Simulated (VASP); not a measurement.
# Li2Ga (Cmcm) in VASP: a series of runs

Runs on Li2Ga. Level: r2SCAN. Tasks: single point.

Everything below comes from runs of VASP 6.6.1. Logs are shortened: lines on timing, memory, paths and dates and some standing lists are left out, and cuts for length are marked.

### Step 1. The cell of the first run

The structure is orthorhombic, space group Cmcm (No. 63). Conventional cell: a = 4.380 Å, b = 9.168 Å, c = 4.234 Å, α = 90.00°, β = 90.00°, γ = 90.00°. Li (site symmetry m2m) has 7 Li at 2.59 to 3.19 Å and 7 Ga at 2.67 to 3.06 Å within 3.4 Å. Li (site symmetry m2m) has 5 Ga at 2.59 to 2.92 Å and 9 Li at 2.59 to 3.19 Å within 3.4 Å. Ga (site symmetry m2m) has 2 Ga at 2.55 Å and 12 Li at 2.59 to 3.06 Å within 3.4 Å.

### Step 2. Single point, r2SCAN

Input file POSCAR:

```
Li2Ga
1.0
    2.1899548026     -4.5840914786      0.0000000000
    2.1899548026      4.5840914786      0.0000000000
    0.0000000000      0.0000000000      4.2336365212
Li Ga
4 2
Direct
    0.5889071509      0.4110928491      0.7500000000
    0.4110928491      0.5889071509      0.2500000000
    0.2407132375      0.7592867625      0.7500000000
    0.7592867625      0.2407132375      0.2500000000
    0.9222687554      0.0777312446      0.7500000000
    0.0777312446      0.9222687554      0.2500000000
```

Input file INCAR.step1:

```
SYSTEM = Li2Ga
  PREC = Accurate
  ENCUT = 520
  ISMEAR = 0
  SIGMA = 0.1
  LREAL = .False.
  LASPH = .True.
  NELM = 80
  NBANDS = 28
  GGA = PE
  ALGO = Normal
  EDIFF = 1E-4
  LWAVE = .True.
  LCHARG = .False.
```

Input file INCAR.step2:

```
SYSTEM = Li2Ga
  PREC = Accurate
  ENCUT = 520
  EDIFF = 1E-7
  ISMEAR = 0
  SIGMA = 0.1
  LREAL = .False.
  LASPH = .True.
  NELM = 80
  ALGO = Normal
  ISIF = 2
  LWAVE = .False.
  LCHARG = .True.
  METAGGA = R2SCAN
  LMIXTAU = .True.
  LELF = .True.
  LVHAR = .True.
  NBANDS = 28
  ISTART = 1
```

Input file KPOINTS:

```
regular mesh
0
Gamma
  10 10 8
  0 0 0
```

Potentials or basis: VASP PAW PBE potentials, release 64 (Li_sv, Ga_d).

Run with:

```console
cat potpaw_PBE.64/Li_sv/POTCAR potpaw_PBE.64/Ga_d/POTCAR > POTCAR
cp INCAR.step1 INCAR
mpirun -np 1 vasp_std > vasp.out
cp INCAR.step2 INCAR
mpirun -np 1 vasp_std > vasp.out
```

OUTCAR:

```text
SYSTEM = Li2Ga
   PREC = Accurate
   ENCUT = 520
   EDIFF = 1E-7
   ISMEAR = 0
   LREAL = .False.
   LASPH = .True.
   NELM = 80
   ISIF = 2
   METAGGA = R2SCAN
   ISTART = 1

 ion  position               nearest neighbor table
   1  0.589  0.411  0.750-   3 2.59   3 2.59   5 2.67   5 2.67
   2  0.411  0.589  0.250-   4 2.59   4 2.59   6 2.67   6 2.67
   3  0.241  0.759  0.750-   6 2.59   6 2.59   1 2.59   1 2.59   5 2.75   5 2.75
   4  0.759  0.241  0.250-   5 2.59   5 2.59   2 2.59   2 2.59   6 2.75   6 2.75
   5  0.922  0.078  0.750-   6 2.55   6 2.55   4 2.59   4 2.59   1 2.67   1 2.67   3 2.75   3 2.75

   6  0.078  0.922  0.250-   5 2.55   5 2.55   3 2.59   3 2.59   2 2.67   2 2.67   4 2.75   4 2.75

  LATTYP: Found a base centered orthorhombic cell.
 ALAT       =     4.3799096052
 B/A-ratio  =     2.0932356564
 C/A-ratio  =     0.9666036295

  Lattice vectors:

 A1 = (   2.1899548026,  -4.5840914786,   0.0000000000)
 A2 = (   2.1899548026,   4.5840914786,   0.0000000000)
 A3 = (   0.0000000000,   0.0000000000,   4.2336365212)

Analysis of symmetry for initial positions (statically):
=====================================================================
 Subroutine PRICEL returns:
 Original cell was already a primitive cell.

 Routine SETGRP: Setting up the symmetry group for a
 base centered orthorhombic supercell.

 Subroutine GETGRP returns: Found  8 space group operations
 (whereof  4 operations were pure point group operations)
 out of a pool of  8 trial point group operations.

The static configuration has the point symmetry C_2h.
 The point group associated with its full space group is D_2h.

Analysis of symmetry for dynamics (positions and initial velocities):
=====================================================================
 Subroutine PRICEL returns:
 Original cell was already a primitive cell.

 Routine SETGRP: Setting up the symmetry group for a
 base centered orthorhombic supercell.

 Subroutine GETGRP returns: Found  8 space group operations
 (whereof  4 operations were pure point group operations)
 out of a pool of  8 trial point group operations.

The dynamic configuration has the point symmetry C_2h.
 The point group associated with its full space group is D_2h.

 Subroutine INISYM returns: Found  8 space group operations
 (whereof  4 operations are pure point group operations),
 and found     1 'primitive' translations

----------------------------------------------------------------------------------------

                                     Primitive cell

  volume of cell :      85.0026

  direct lattice vectors                    reciprocal lattice vectors
     2.189954803 -4.584091479  0.000000000     0.228315214 -0.109072867  0.000000000
     2.189954803  4.584091479  0.000000000     0.228315214  0.109072867  0.000000000
     0.000000000  0.000000000  4.233636521     0.000000000  0.000000000  0.236203556

  length of vectors
     5.080334312  5.080334312  4.233636521     0.253031080  0.253031080  0.236203556

  position of ions in fractional coordinates (direct lattice)
     0.588907151  0.411092849  0.750000000
     0.411092849  0.588907151  0.250000000
     0.240713238  0.759286762  0.750000000
     0.759286762  0.240713238  0.250000000
     0.922268755  0.077731245  0.750000000
     0.077731245  0.922268755  0.250000000

  ion indices of the primitive-cell ions
   primitive index   ion index
                 1           1
                 2           2
                 3           3
                 4           4
                 5           5
                 6           6

----------------------------------------------------------------------------------------

 KPOINTS: regular mesh

Automatic generation of k-mesh.
 Grid dimensions read from file:
 generate k-points for:   10   10    8

 Generating k-lattice:

  Cartesian coordinates                     Fractional coordinates (reciprocal lattice)
     0.022831521 -0.010907287  0.000000000     0.100000000  0.000000000  0.000000000
     0.022831521  0.010907287  0.000000000     0.000000000  0.100000000  0.000000000
     0.000000000  0.000000000  0.029525444     0.000000000  0.000000000  0.125000000

  Length of vectors
     0.025303108  0.025303108  0.029525444

  Shift w.r.t. Gamma in fractional coordinates (k-lattice)
     0.000000000  0.000000000  0.000000000

 Subroutine IBZKPT returns following result:
 ===========================================

 Found    155 irreducible k-points:

 Following reciprocal coordinates:
            Coordinates               Weight
  0.000000  0.000000  0.000000      1.000000
  0.100000  0.000000  0.000000      4.000000
  0.200000  0.000000  0.000000      4.000000
  0.300000  0.000000  0.000000      4.000000
  0.400000  0.000000  0.000000      4.000000
  0.500000  0.000000  0.000000      2.000000
[... 16 lines left out ...]
  0.300000  0.300000  0.000000      2.000000
  0.400000  0.300000  0.000000      4.000000
 [... further k-points ...]
   k-points           NKPTS =    155   k-points in BZ     NKDIM =    155   number of bands    NBANDS=     28
   number of dos      NEDOS =    301   number of ions     NIONS =      6
   total plane-waves  NPLWV =  51200
   dimension x,y,z NGX =    40 NGY =   40 NGZ =   32
   dimension x,y,z NGXF=    80 NGYF=   80 NGZF=   64
   ions per type =               4   2
   NGX,Y,Z   is equivalent  to a cutoff of  13.09, 13.09, 12.57 a.u.
   NGXF,Y,Z  is equivalent  to a cutoff of  26.18, 26.18, 25.13 a.u.
 SYSTEM =  Li2Ga
   PREC   = accura    normal or accurate (medium, high low for compatibility)
   ISTART =      1    job   : 0-new  1-cont  2-samecut
   ICHARG =      0    charge: 1-file 2-atom 10-const
   ISPIN  =      1    spin polarized calculation?
   LNONCOLLINEAR =      F non collinear calculations
   LSORBIT =      F    spin-orbit coupling
   LASPH  =      T    aspherical Exc in radial PAW
   ENCUT  =  520.0 eV  38.22 Ry    6.18 a.u.   9.45  9.45  7.87*2*pi/ulx,y,z
   NELM   =     80;   NELMIN=  2; NELMDL=  0     # of ELM steps
   EDIFF  = 0.1E-06   stopping-criterion for ELM
   LREAL  =      F    real-space projection
   EDIFFG = 0.1E-05   stopping-criterion for IOM
   NSW    =      0    number of steps for IOM
   IBRION =     -1    ionic relax: 0-MD 1-quasi-New 2-CG
   NFREE  =      0    steps in history (QN), initial steepest desc. (CG)
   ISIF   =      2    stress and relaxation
   ISYM   =      2    0-nonsym 1-usesym 2-fastsym
   POTIM  = 0.5000    time-step for ionic-motion
   TEBEG  =    0.0;   TEEND  =   0.0 temperature during run
   PSTRESS=    0.0 pullay stress
   NELECT =      38.0000    total number of electrons
   NUPDOWN=      -1.0000    fix difference up-down
   EMIN   =  10.00;   EMAX   =-10.00  energy-range for DOS
   EFERMI =   0.00;   METHOD = LEGACY
   ISMEAR =     0;   SIGMA  =   0.10  broadening in eV -4-tet -1-fermi 0-gaus
   EFERMI_NEDOS =   21; number of points for ismear=-14 and -15
   IALGO  =     38    algorithm
   IMIX   =      4    mixing-type and parameters
     AMIX     =   0.40;   BMIX     =  1.00
     AMIX_MAG =   1.60;   BMIX_MAG =  1.00
  volume/ion in A,a.u.               =      14.17        95.60
  Fermi-wavevector in a.u.,A,eV,Ry     =   1.251772  2.365507 21.319433  1.566934
  Thomas-Fermi vector in A             =   2.385704
   LORBIT       =      0    0 simple, 1 ext, 2 COOP (PROOUT), +10 PAW based schemes
   METAGGA = R2SCAN    functional components
   LHFCALC =     F    Hartree Fock is set to
   AEXX    =    0.0000 exact exchange contribution
   IVDW    =     0    specifies the selected vdW correction
   LEPSILON=     F    determine dielectric tensor
   LRPA    =     F    only Hartree local field effects (RPA)
 non-spin polarized calculation
 Gauss-broadening in eV      SIGMA  =   0.10
  energy-cutoff  :      520.00
  volume of cell :       85.00
 maximum number of plane-waves:      2312
 NGX is ok and might be reduce to    40
   NGX = 19   NGY = 19   NGZ = 15

 number of electron      37.9999972 magnetization

 Free energy of the ion-electron system (eV)
  ---------------------------------------------------
  ext. energy  EPLUGINS =         0.00000000
  ---------------------------------------------------
  free energy    TOTEN  =       -34.39033923 eV

  energy without entropy =      -34.38203089  energy(sigma->0) =      -34.38618506

 E-fermi :   3.5052     XC(G=0): -10.3034

 val. band max:        3.4988712447   @ k =  -0.2000   0.1000   0.3750
 cond. band min:       3.5200383362   @ k =   0.2000   0.2000   0.1250
 fundamental gap:      0.0211670915
 Fermi energy:         3.5052136613

 k-point     1 :       0.0000    0.0000    0.0000
  band No.  band energies     occupation
      1     -44.1516      2.00000
      2     -44.1210      2.00000
      3     -43.8723      2.00000
      4     -43.8616      2.00000
      5     -11.4852      2.00000
      6     -11.4212      2.00000
[... 20 lines left out ...]
     27      12.0931      0.00000
     28      12.1617      0.00000

 k-point     2 :       0.1000    0.0000    0.0000
  band No.  band energies     occupation
      1     -44.1513      2.00000
      2     -44.1211      2.00000
      3     -43.8721      2.00000
      4     -43.8619      2.00000
      5     -11.4849      2.00000
      6     -11.4203      2.00000
[... 20 lines left out ...]
     27      11.4085      0.00000
     28      12.0086      0.00000

 k-point     3 :       0.2000    0.0000    0.0000
  band No.  band energies     occupation
      1     -44.1505      2.00000
      2     -44.1213      2.00000
      3     -43.8716      2.00000
      4     -43.8630      2.00000
      5     -11.4840      2.00000
      6     -11.4178      2.00000
[... 20 lines left out ...]
     27      10.6839      0.00000
     28      11.9923      0.00000

 k-point     4 :       0.3000    0.0000    0.0000
  band No.  band energies     occupation
      1     -44.1494      2.00000
      2     -44.1215      2.00000
      3     -43.8708      2.00000
      4     -43.8645      2.00000
      5     -11.4829      2.00000
      6     -11.4149      2.00000
[... 20 lines left out ...]
     27      10.6590      0.00000
     28      12.1705      0.00000

 k-point     5 :       0.4000    0.0000    0.0000
  band No.  band energies     occupation
      1     -44.1485      2.00000
      2     -44.1217      2.00000
      3     -43.8696      2.00000
      4     -43.8663      2.00000
      5     -11.4821      2.00000
      6     -11.4125      2.00000
[... 20 lines left out ...]
     27      11.6170      0.00000
     28      12.3453      0.00000

 k-point     6 :       0.5000    0.0000    0.0000
  band No.  band energies     occupation
      1     -44.1482      2.00000
      2     -44.1218      2.00000
      3     -43.8681      2.00000
      4     -43.8680      2.00000
      5     -11.4817      2.00000
      6     -11.4116      2.00000
[... 463 lines left out ...]
      5     -11.4823      2.00000
      6     -11.4195      2.00000
[... 20 lines left out ...]
     27      11.5263      0.00000
     28      13.0669      0.00000

 k-point    22 :      -0.2000    0.2000    0.0000
  band No.  band energies     occupation
      1     -44.1503      2.00000
      2     -44.1223      2.00000
      3     -43.8723      2.00000
      4     -43.8616      2.00000
      5     -11.4832      2.00000
      6     -11.4206      2.00000
[... 20 lines left out ...]
     27      11.5121      0.00000
     28      12.7552      0.00000

 k-point    23 :       0.3000    0.3000    0.0000
  band No.  band energies     occupation
      1     -44.1476      2.00000
      2     -44.1225      2.00000
      3     -43.8697      2.00000
      4     -43.8662      2.00000
      5     -11.4809      2.00000
      6     -11.4122      2.00000
[... 20 lines left out ...]
     27      12.3098      0.00000
     28      13.1161      0.00000

 k-point    24 :       0.4000    0.3000    0.0000
  band No.  band energies     occupation
      1     -44.1474      2.00000
      2     -44.1233      2.00000
      3     -43.8709      2.00000
      4     -43.8644      2.00000
      5     -11.4803      2.00000
      6     -11.4141      2.00000
[... 20 lines left out ...]
     27      11.6359      0.00000
     28      13.5852      0.00000

 [... further k-points ...]

------------------------ aborting loop because EDIFF is reached ----------------------------------------

  FORCE on cell =-STRESS in cart. coord.  units (eV):
  Direction    XX          YY          ZZ          XY          YZ          ZX
  --------------------------------------------------------------------------------------
  -------------------------------------------------------------------------------------
  Total        1.3303940      1.3095448      1.4429139      0.0000000      0.0000000      0.0000000
  in kB       25.0760358     24.6830567     27.1968744      0.0000000      0.0000000      0.0000000
  external PRESSURE =      25.6519890 kB  Pullay stress =       0.0000000 kB

 VOLUME and BASIS-vectors are now :
 -----------------------------------------------------------------------------
  energy-cutoff  :      520.00
  volume of cell :       85.00
      direct lattice vectors                 reciprocal lattice vectors
     2.189954803 -4.584091479  0.000000000     0.228315214 -0.109072867  0.000000000
     2.189954803  4.584091479  0.000000000     0.228315214  0.109072867  0.000000000
     0.000000000  0.000000000  4.233636521     0.000000000  0.000000000  0.236203556

 POSITION                                       TOTAL-FORCE (eV/Angst)
 -----------------------------------------------------------------------------------
      2.18995     -0.81512      3.17523         0.000000     -0.002957     -0.000000
      2.18995      0.81512      1.05841         0.000000      0.002957      0.000000
      2.18995      2.37719      3.17523         0.000000     -0.013591     -0.000000
      2.18995     -2.37719      1.05841         0.000000      0.013591      0.000000
      2.18995     -3.87144      3.17523         0.000000      0.010901      0.000000
      2.18995      3.87144      1.05841         0.000000     -0.010901     -0.000000
 -----------------------------------------------------------------------------------
    total drift:                               -0.000000      0.000000     -0.000000

  FREE ENERGIE OF THE ION-ELECTRON SYSTEM (eV)
  ---------------------------------------------------
  free  energy   TOTEN  =       -34.3903392349 eV

  energy  without entropy=      -34.3820308906  energy(sigma->0) =      -34.38618506
```

Run time: 17 min. Hardware: 1 thread of Intel Xeon 6975P-C (Granite Rapids), shared host; peak memory 0.43 GiB.

What came out:

```yaml
Free_energy: -34.3903 eV
Largest_force: 0.014 eV/Å
Band_gap_on_the_k_mesh: zero (bands 19 and 20 overlap by 3.73 eV)
```

Forces on the atoms (eV/Å):
```
Li   0.000 -0.003  0.000
Li   0.000  0.003  0.000
Li   0.000 -0.014  0.000
Li   0.000  0.014  0.000
Ga   0.000  0.011  0.000
Ga   0.000 -0.011  0.000
```

Levels at points of the mesh, in eV from the Fermi level:
```
           k point  band 17  band 18  band 19  band 20  band 21  band 22
(0.00, 0.00, 0.00)    -1.54    -0.96    -0.37     1.17     2.34     3.20
(0.50, 0.00, 0.00)    -2.73    -1.35    -0.13     2.17     2.53     2.71
(0.50, 0.50, 0.00)    -1.69    -0.37     1.59     2.01     2.16     3.15
(0.00, 0.00, 0.50)    -0.55    -0.55     1.73     1.73     1.76     1.76
(0.50, 0.00, 0.50)    -2.28    -2.28    -1.46    -1.46     2.74     2.74
(0.50, 0.50, 0.50)    -2.94    -2.94     0.62     0.62     3.72     3.72
```

Caveat: the cutoff is under 1.25 times the usual one of these potentials, so pressure, stress and relaxed cells hold a basis-set (Pulay) error; the PAW data sets were made with another functional, which shifts forces and pressure a little.

### Step 3. Single point, r2SCAN (13.43 Å³/atom)

This run uses another cell than the first one, of 13.43 Å³/atom.

Input file POSCAR:

```
Li2Ga
1.0
    2.1469729453     -4.4934710663      0.0000000000
    2.1469729453      4.4934710663      0.0000000000
    0.0000000000      0.0000000000      4.1757647725
Li Ga
4 2
Direct
    0.5900521339      0.4099478661      0.7500000000
    0.4099478661      0.5900521339      0.2500000000
    0.2414447696      0.7585552304      0.7500000000
    0.7585552304      0.2414447696      0.2500000000
    0.9210851868      0.0789148132      0.7500000000
    0.0789148132      0.9210851868      0.2500000000
```

Input file INCAR.step1:

```
SYSTEM = Li2Ga
PREC     = Accurate       ! precision mode
ENCUT    = 520            ! plane-wave cutoff, eV
ISMEAR   = 0              ! smearing method
SIGMA    = 0.1            ! smearing width, eV
LREAL    = .False.        ! projectors in reciprocal space
LASPH    = .True.         ! aspherical terms in the spheres
NELM     = 80             ! most SCF steps
NBANDS   = 28             ! bands
GGA      = PE             ! functional
ALGO     = Normal         ! electronic algorithm
EDIFF    = 1E-4           ! SCF threshold, eV
LWAVE    = .True.         ! write WAVECAR
LCHARG   = .False.        ! write CHGCAR
```

Input file INCAR.step2:

```
SYSTEM = Li2Ga
PREC     = Accurate       ! precision mode
ENCUT    = 520            ! plane-wave cutoff, eV
EDIFF    = 1E-6           ! SCF threshold, eV
ISMEAR   = 0              ! smearing method
SIGMA    = 0.1            ! smearing width, eV
LREAL    = .False.        ! projectors in reciprocal space
LASPH    = .True.         ! aspherical terms in the spheres
NELM     = 80             ! most SCF steps
ALGO     = Normal         ! electronic algorithm
ISIF     = 2              ! what is computed and relaxed
LWAVE    = .False.        ! write WAVECAR
LCHARG   = .False.        ! write CHGCAR
METAGGA  = R2SCAN         ! meta-GGA
LMIXTAU  = .True.       
NBANDS   = 28             ! bands
ISTART   = 1
```

KPOINTS is that of step 2.

Potentials or basis: VASP PAW PBE potentials, release 64 (Li_sv, Ga_d).

Run with:

```console
cat potpaw_PBE.64/Li_sv/POTCAR potpaw_PBE.64/Ga_d/POTCAR > POTCAR
cp INCAR.step1 INCAR
mpirun -np 1 vasp_std > vasp.out
cp INCAR.step2 INCAR
mpirun -np 1 vasp_std > vasp.out
```

Wall time 11 min (1 thread of Intel Xeon 6975P-C (Granite Rapids), shared host); peak memory 0.42 GiB.

The run converged. Its results:

```
Free energy            : -34.2717 eV
Largest force          : 0.058 eV/Å
Band gap on the k mesh : zero (bands 19 and 20 overlap by 3.75 eV)
```

Forces on the atoms (eV/Å):
```
Li   0.000  0.058  0.000
Li   0.000 -0.058  0.000
Li   0.000  0.026  0.000
Li   0.000 -0.026  0.000
Ga   0.000  0.002  0.000
Ga   0.000 -0.002  0.000
```

Levels at points of the mesh, in eV from the Fermi level:
```tsv
k point	band 17	band 18	band 19	band 20	band 21	band 22
(0.00, 0.00, 0.00)	-1.65	-0.96	-0.33	1.16	2.50	3.37
(0.50, 0.00, 0.00)	-2.77	-1.39	-0.13	2.34	2.60	2.71
(0.50, 0.50, 0.00)	-1.75	-0.37	1.53	2.17	2.27	3.34
(0.00, 0.00, 0.50)	-0.56	-0.56	1.83	1.83	1.83	1.83
(0.50, 0.00, 0.50)	-2.36	-2.36	-1.53	-1.53	2.93	2.93
(0.50, 0.50, 0.50)	-3.03	-3.03	0.63	0.63	3.92	3.92
```

Caveat: the cutoff is under 1.25 times the usual one of these potentials, so pressure, stress and relaxed cells hold a basis-set (Pulay) error; the PAW data sets were made with another functional, which shifts forces and pressure a little.

The gap in the log of VASP goes by the Fermi energy; the results here count the filled bands.